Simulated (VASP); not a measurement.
# CoSi (P2_13) in VASP: settings compared

One crystal, CoSi, is run at these levels: PBE, r2SCAN; tasks: single point, relaxation of cell and atoms.

Everything below comes from runs of VASP 6.6.1. Logs are shortened: lines on timing, memory, paths and dates and some standing lists are left out, and cuts for length are marked.

## 1. Starting point

The structure is cubic, space group P2_13 (No. 198). The conventional cell has a = 4.429 Å, b = 4.429 Å, c = 4.429 Å, α = 90.00°, β = 90.00°, γ = 90.00°. Around Co (site symmetry 3) lie 7 Si at 2.32 to 2.43 Å. Around Si (site symmetry 3) lie 7 Co at 2.32 to 2.43 Å.

## 2. Single point, PBE, collinear spin, typed start

Input file INCAR:

```
SYSTEM = CoSi
PREC = Accurate
ENCUT = 520
EDIFF = 1E-6
ISMEAR = 0
SIGMA = 0.05
LREAL = .False.
LASPH = .True.
NELM = 150
ALGO = Normal
ISIF = 2
LWAVE = .False.
LCHARG = .True.
ISPIN = 2
MAGMOM = 1.5 1.5 1.5 1.5 0 0 0 0
LORBIT = 11
LMAXMIX = 4
GGA = PE
LELF = .True.
LVHAR = .True.
NBANDS = 40
```

Input file KPOINTS:

```
regular mesh
0
Gamma
  4 4 4
  0 0 0
```

Input file POSCAR:

```
CoSi
1.0
    4.4288871093      0.0000000000      0.0000000000
    0.0000000000      4.4288871093      0.0000000000
    0.0000000000      0.0000000000      4.4288871093
Co Si
4 4
Direct
    0.1450706685      0.1450706685      0.1450706685
    0.3549293315      0.8549293315      0.6450706685
    0.6450706685      0.3549293315      0.8549293315
    0.8549293315      0.6450706685      0.3549293315
    0.8429944041      0.8429944041      0.8429944041
    0.6570055959      0.1570055959      0.3429944041
    0.3429944041      0.6570055959      0.1570055959
    0.1570055959      0.3429944041      0.6570055959
```

Potentials or basis: VASP PAW PBE potentials, release 64 (Co, Si).

Command:

```bash
$ cat potpaw_PBE.64/Co/POTCAR potpaw_PBE.64/Si/POTCAR > POTCAR
$ mpirun -np 1 vasp_std > vasp.out
```

OUTCAR:

```text
SYSTEM = CoSi
   PREC = Accurate
   ENCUT = 520
   EDIFF = 1E-6
   ISMEAR = 0
   LREAL = .False.
   LASPH = .True.
   NELM = 150
   ISIF = 2
   ISPIN = 2
   LORBIT = 11
   GGA = PE

 ion  position               nearest neighbor table
   1  0.145  0.145  0.145-   5 2.32   6 2.33   7 2.33   8 2.33   7 2.43   8 2.43   6 2.43   3 2.72
                             4 2.72   2 2.72   2 2.72   4 2.72   3 2.72
   2  0.355  0.855  0.645-   6 2.32   5 2.33   7 2.33   8 2.33   7 2.43   8 2.43   5 2.43   1 2.72
                             1 2.72   3 2.72   3 2.72   4 2.72   4 2.72
   3  0.645  0.355  0.855-   7 2.32   6 2.33   5 2.33   8 2.33   8 2.43   6 2.43   5 2.43   1 2.72
                             4 2.72   2 2.72   2 2.72   4 2.72   1 2.72
   4  0.855  0.645  0.355-   8 2.32   6 2.33   7 2.33   5 2.33   6 2.43   5 2.43   7 2.43   1 2.72
                             3 2.72   2 2.72   1 2.72   2 2.72   3 2.72
   5  0.843  0.843  0.843-   1 2.32   2 2.33   3 2.33   4 2.33   3 2.43   4 2.43   2 2.43   6 2.74
                             7 2.74   8 2.74   6 2.74   8 2.74   7 2.74
   6  0.657  0.157  0.343-   2 2.32   1 2.33   3 2.33   4 2.33   3 2.43   4 2.43   1 2.43   8 2.74
                             5 2.74   5 2.74   7 2.74   7 2.74   8 2.74
   7  0.343  0.657  0.157-   3 2.32   2 2.33   1 2.33   4 2.33   4 2.43   2 2.43   1 2.43   8 2.74
                             5 2.74   8 2.74   6 2.74   6 2.74   5 2.74
   8  0.157  0.343  0.657-   4 2.32   2 2.33   3 2.33   1 2.33   2 2.43   1 2.43   3 2.43   7 2.74
                             5 2.74   7 2.74   5 2.74   6 2.74   6 2.74

  LATTYP: Found a simple cubic cell.
 ALAT       =     4.4288871093

  Lattice vectors:

 A1 = (   4.4288871093,   0.0000000000,   0.0000000000)
 A2 = (   0.0000000000,   4.4288871093,   0.0000000000)
 A3 = (   0.0000000000,   0.0000000000,   4.4288871093)

Analysis of symmetry for initial positions (statically):
=====================================================================
 Subroutine PRICEL returns:
 Original cell was already a primitive cell.

 Routine SETGRP: Setting up the symmetry group for a
 simple cubic supercell.

 Subroutine GETGRP returns: Found 12 space group operations
 (whereof  3 operations were pure point group operations)
 out of a pool of 48 trial point group operations.

The static configuration has the point symmetry C_3 .
 The point group associated with its full space group is T   .

Analysis of symmetry for dynamics (positions and initial velocities):
=====================================================================
 Subroutine PRICEL returns:
 Original cell was already a primitive cell.

 Routine SETGRP: Setting up the symmetry group for a
 simple cubic supercell.

 Subroutine GETGRP returns: Found 12 space group operations
 (whereof  3 operations were pure point group operations)
 out of a pool of 48 trial point group operations.

The dynamic configuration has the point symmetry C_3 .
[... 166 lines left out ...]

 val. band max:       12.0952277801   @ k =   0.5000   0.5000   0.0000
 cond. band min:      12.1248060141   @ k =   0.0000   0.0000   0.0000
 fundamental gap:      0.0295782341
 Fermi energy:        12.1212944430

 spin component 1

 k-point     1 :       0.0000    0.0000    0.0000
  band No.  band energies     occupation
      1      -1.5545      1.00000
      2       3.9445      1.00000
      3       3.9445      1.00000
      4       3.9445      1.00000
      5       6.6443      1.00000
      6       6.6443      1.00000
[... 440 lines left out ...]
     37      19.9506      0.00000
     38      19.9506      0.00000
 Fermi energy:        12.1212944430

 spin component 2

 k-point     1 :       0.0000    0.0000    0.0000
  band No.  band energies     occupation
      1      -1.5545      1.00000
      2       3.9445      1.00000
      3       3.9445      1.00000
      4       3.9445      1.00000
      5       6.6442      1.00000
      6       6.6442      1.00000
[... 440 lines left out ...]
     37      19.9506      0.00000
     38      19.9506      0.00000
 [bands above 38 left out]

------------------------ aborting loop because EDIFF is reached ----------------------------------------

  FORCE on cell =-STRESS in cart. coord.  units (eV):
  Direction    XX          YY          ZZ          XY          YZ          ZX
  --------------------------------------------------------------------------------------
  -------------------------------------------------------------------------------------
  Total        0.1067239      0.1067239      0.1067239      0.0000000      0.0000000      0.0000000
  in kB        1.9682868      1.9682868      1.9682868      0.0000000      0.0000000      0.0000000
  external PRESSURE =       1.9682868 kB  Pullay stress =       0.0000000 kB

 VOLUME and BASIS-vectors are now :
 -----------------------------------------------------------------------------
  energy-cutoff  :      520.00
  volume of cell :       86.87
      direct lattice vectors                 reciprocal lattice vectors
     4.428887109  0.000000000  0.000000000     0.225790357  0.000000000  0.000000000
     0.000000000  4.428887109  0.000000000     0.000000000  0.225790357  0.000000000
     0.000000000  0.000000000  4.428887109     0.000000000  0.000000000  0.225790357

 POSITION                                       TOTAL-FORCE (eV/Angst)
 -----------------------------------------------------------------------------------
      0.64250      0.64250      0.64250         0.001685      0.001685      0.001685
      1.57194      3.78639      2.85695        -0.001685     -0.001685      0.001685
      2.85695      1.57194      3.78639         0.001685     -0.001685     -0.001685
      3.78639      2.85695      1.57194        -0.001685      0.001685     -0.001685
      3.73353      3.73353      3.73353         0.014159      0.014159      0.014159
      2.90980      0.69536      1.51908        -0.014159     -0.014159      0.014159
      1.51908      2.90980      0.69536         0.014159     -0.014159     -0.014159
      0.69536      1.51908      2.90980        -0.014159      0.014159     -0.014159
 -----------------------------------------------------------------------------------
    total drift:                               -0.000000      0.000000      0.000000

  FREE ENERGIE OF THE ION-ELECTRON SYSTEM (eV)
  ---------------------------------------------------
  free  energy   TOTEN  =       -54.7569271386 eV

  energy  without entropy=      -54.7536000742  energy(sigma->0) =      -54.75526361

 total charge

# of ion       s       p       d       tot
------------------------------------------
    1        0.437   0.618   7.568   8.622
    2        0.437   0.618   7.568   8.622
    3        0.437   0.618   7.568   8.622
    4        0.437   0.618   7.568   8.622
    5        0.725   0.884   0.000   1.610
    6        0.725   0.884   0.000   1.610
    7        0.725   0.884   0.000   1.610
    8        0.725   0.884   0.000   1.610
--------------------------------------------------
tot          4.649   6.009  30.270  40.928

 magnetization (x)

# of ion       s       p       d       tot
------------------------------------------
    1        0.000   0.000  -0.000  -0.000
    2        0.000   0.000  -0.000  -0.000
    3        0.000   0.000  -0.000  -0.000
    4        0.000   0.000  -0.000  -0.000
    5        0.000   0.000   0.000   0.000
    6        0.000   0.000   0.000   0.000
    7        0.000   0.000   0.000   0.000
    8        0.000   0.000   0.000   0.000
--------------------------------------------------
tot          0.000   0.000  -0.000  -0.000
```

OSZICAR:

```text
N       E                     dE             d eps       ncg     rms          rms(c)
DAV:   1     0.353616743111E+03    0.35362E+03   -0.21549E+04  1760   0.149E+03
DAV:   2    -0.306181474231E+02   -0.38423E+03   -0.36055E+03  1760   0.334E+02
DAV:   3    -0.589067175112E+02   -0.28289E+02   -0.26612E+02  2056   0.108E+02
DAV:   4    -0.597986933715E+02   -0.89198E+00   -0.88741E+00  2088   0.179E+01
DAV:   5    -0.598317014191E+02   -0.33008E-01   -0.32999E-01  2320   0.320E+00    0.290E+01
DAV:   6    -0.672575864122E+02   -0.74259E+01   -0.79153E+01  2104   0.123E+02    0.293E+01
DAV:   7    -0.546353634998E+02    0.12622E+02   -0.38971E+01  2032   0.905E+01    0.719E+00
DAV:   8    -0.548369872207E+02   -0.20162E+00   -0.30297E+00  2072   0.868E+00    0.304E+00
DAV:   9    -0.547598725667E+02    0.77115E-01   -0.19685E-01  2256   0.531E+00    0.128E+00
DAV:  10    -0.547595273527E+02    0.34521E-03   -0.14921E-02  2304   0.849E-01    0.574E-01
DAV:  11    -0.547568575969E+02    0.26698E-02   -0.21422E-03  2432   0.422E-01    0.214E-01
DAV:  12    -0.547569060264E+02   -0.48429E-04   -0.57569E-04  2280   0.241E-01    0.106E-01
DAV:  13    -0.547569309520E+02   -0.24926E-04   -0.54369E-05  2496   0.701E-02    0.453E-02
DAV:  14    -0.547569289403E+02    0.20117E-05   -0.13780E-05  2312   0.366E-02    0.174E-02
DAV:  15    -0.547569276079E+02    0.13324E-05   -0.16772E-06  1200   0.126E-02    0.754E-03
DAV:  16    -0.547569271386E+02    0.46929E-06   -0.98116E-07   976   0.700E-03
   1 F= -.54756927E+02 E0= -.54755264E+02  d E =-.332706E-02  mag=    -0.0002
```

Run time: 76 s. Hardware: 1 thread of Intel Xeon Platinum 8488C (Sapphire Rapids), shared host; peak memory 0.26 GiB.

Results:

| Item | Value |
| --- | --- |
| Free energy | -54.7569 eV |
| Pressure | 0.2 GPa |
| Largest force | 0.025 eV/Å |
| Band gap on the k mesh | none (metal or under the smearing width) |
| Net moment | 0.00 μB per cell |
| Valence electrons inside the program's atomic spheres | Co 8.62; Si 1.61 |

Forces in eV/Å, atoms in the order of the input:
```
Co   0.002  0.002  0.002
Co  -0.002 -0.002  0.002
Co   0.002 -0.002 -0.002
Co  -0.002  0.002 -0.002
Si   0.014  0.014  0.014
Si  -0.014 -0.014  0.014
Si   0.014 -0.014 -0.014
Si  -0.014  0.014 -0.014
```

Caveat: the starting moments collapsed, and a magnetic state may lie lower.

## 3. Relaxation of cell and atoms, PBE, collinear spin, typed start

This run uses another cell than the first one, of 10.93 Å³/atom, 1.006 times its volume.

Input file INCAR:

```
  ALGO = Normal
  EDIFF = 1E-6
  EDIFFG = -0.03
  ENCUT = 600
  GGA = PE
  IBRION = 2
  ISIF = 3
  ISMEAR = 0
  ISPIN = 2
  LASPH = True
  LCHARG = False
  LMAXMIX = 4
  LORBIT = 11
  LREAL = False
  LWAVE = False
  MAGMOM = 1.5 1.5 1.5 1.5 0 0 0 0
  NELM = 150
  NSW = 80
  PREC = Accurate
  SIGMA = 0.05
```

Input file KPOINTS:

```
k-points
0
Gamma
  4 4 4
```

Input file POSCAR:

```
CoSi
1.0
    4.4380000000      0.0000000000      0.0000000000
    0.0000000000      4.4380000000      0.0000000000
    0.0000000000      0.0000000000      4.4380000000
Co Si
4 4
Direct
    0.1400000000      0.1400000000      0.1400000000
    0.3600000000      0.8600000000      0.6400000000
    0.6400000000      0.3600000000      0.8600000000
    0.8600000000      0.6400000000      0.3600000000
    0.8430000000      0.8430000000      0.8430000000
    0.6570000000      0.1570000000      0.3430000000
    0.3430000000      0.6570000000      0.1570000000
    0.1570000000      0.3430000000      0.6570000000
```

Potentials or basis: VASP PAW PBE potentials, release 64 (Co, Si).

Command:

```bash
$ cat potpaw_PBE.64/Co/POTCAR potpaw_PBE.64/Si/POTCAR > POTCAR
$ mpirun -np 1 vasp_std > vasp.out
```

Wall time 4.3 min (1 thread of Intel Xeon Platinum 8488C (Sapphire Rapids), shared host); peak memory 0.27 GiB.

It converged, with:

```yaml
Free_energy: -54.7566 eV
Relaxed_volume: 10.87 Å³/atom
Relaxed_cell: a = 4.430 Å, b = 4.430 Å, c = 4.430 Å, α = 90.00°, β = 90.00°, γ = 90.00°
Space_group_after_relaxing_to_0.05_Å: P2_13 (No. 198)
Energy_gained_by_relaxing: 2.8 meV/atom
Ionic_steps: 7
Pressure_after_relaxing: 0.0 GPa
Largest_force_after_relaxing: 0.014 eV/Å
Band_gap_on_the_k_mesh: none (metal or under the smearing width)
Net_moment: 0.00 μB per cell
Valence_electrons_inside_the_program's_atomic_spheres: Co 8.62; Si 1.61
```

Forces on the atoms (eV/Å):
```
Co  -0.003 -0.003 -0.003
Co   0.003  0.003 -0.003
Co  -0.003  0.003  0.003
Co   0.003 -0.003  0.003
Si   0.008  0.008  0.008
Si  -0.008 -0.008  0.008
Si   0.008 -0.008 -0.008
Si  -0.008  0.008 -0.008
```

Step by step:
| step | energy change (eV) | largest force (eV/Å) | pressure (GPa) | volume (Å³) |
| --- | --- | --- | --- | --- |
| 1 | 0.0000 | 0.2730 | -0.41 | 87.41 |
| 2 | -0.0125 | 0.1889 | 0.18 | 87.06 |
| 3 | -0.0195 | 0.0821 | 1.22 | 86.51 |
| 4 | -0.0174 | 0.0837 | -1.74 | 87.56 |
| 5 | -0.0220 | 0.0576 | -0.03 | 86.95 |
| 6 | -0.0220 | 0.0572 | -0.05 | 86.96 |
| 7 | -0.0225 | 0.0137 | -0.01 | 86.92 |

Final structure:
```
Co Si
1.0
     4.42972    0.00000    0.00000
     0.00000    4.42972    0.00000
     0.00000    0.00000    4.42972
Co Si
4 4
Direct
  0.14519 0.14519 0.14519
  0.35481 0.85481 0.64519
  0.64519 0.35481 0.85481
  0.85481 0.64519 0.35481
  0.84310 0.84310 0.84310
  0.65690 0.15690 0.34310
  0.34310 0.65690 0.15690
  0.15690 0.34310 0.65690
```

Levels at points of the mesh, in eV from the Fermi level:
Spin up:
```csv
k point,band 24,band 25,band 26,band 27,band 28,band 29
"(0.00, 0.00, 0.00)",-0.77,0.00,0.00,0.00,2.50,2.50
"(0.50, 0.00, 0.00)",-0.64,-0.47,-0.47,1.01,1.01,1.50
"(0.50, 0.50, 0.00)",-0.99,-0.03,-0.03,0.60,0.60,2.01
"(0.50, 0.50, 0.50)",-1.21,-0.21,-0.21,-0.21,-0.21,5.42
```
Spin down:
| k point | band 24 | band 25 | band 26 | band 27 | band 28 | band 29 |
| --- | --- | --- | --- | --- | --- | --- |
| (0.00, 0.00, 0.00) | -0.77 | 0.00 | 0.00 | 0.00 | 2.50 | 2.50 |
| (0.50, 0.00, 0.00) | -0.64 | -0.47 | -0.47 | 1.01 | 1.01 | 1.50 |
| (0.50, 0.50, 0.00) | -0.99 | -0.03 | -0.03 | 0.60 | 0.60 | 2.01 |
| (0.50, 0.50, 0.50) | -1.21 | -0.21 | -0.21 | -0.21 | -0.21 | 5.42 |

Caveat: the starting moments collapsed, and a magnetic state may lie lower.

(Continued in part 2 of 2.)
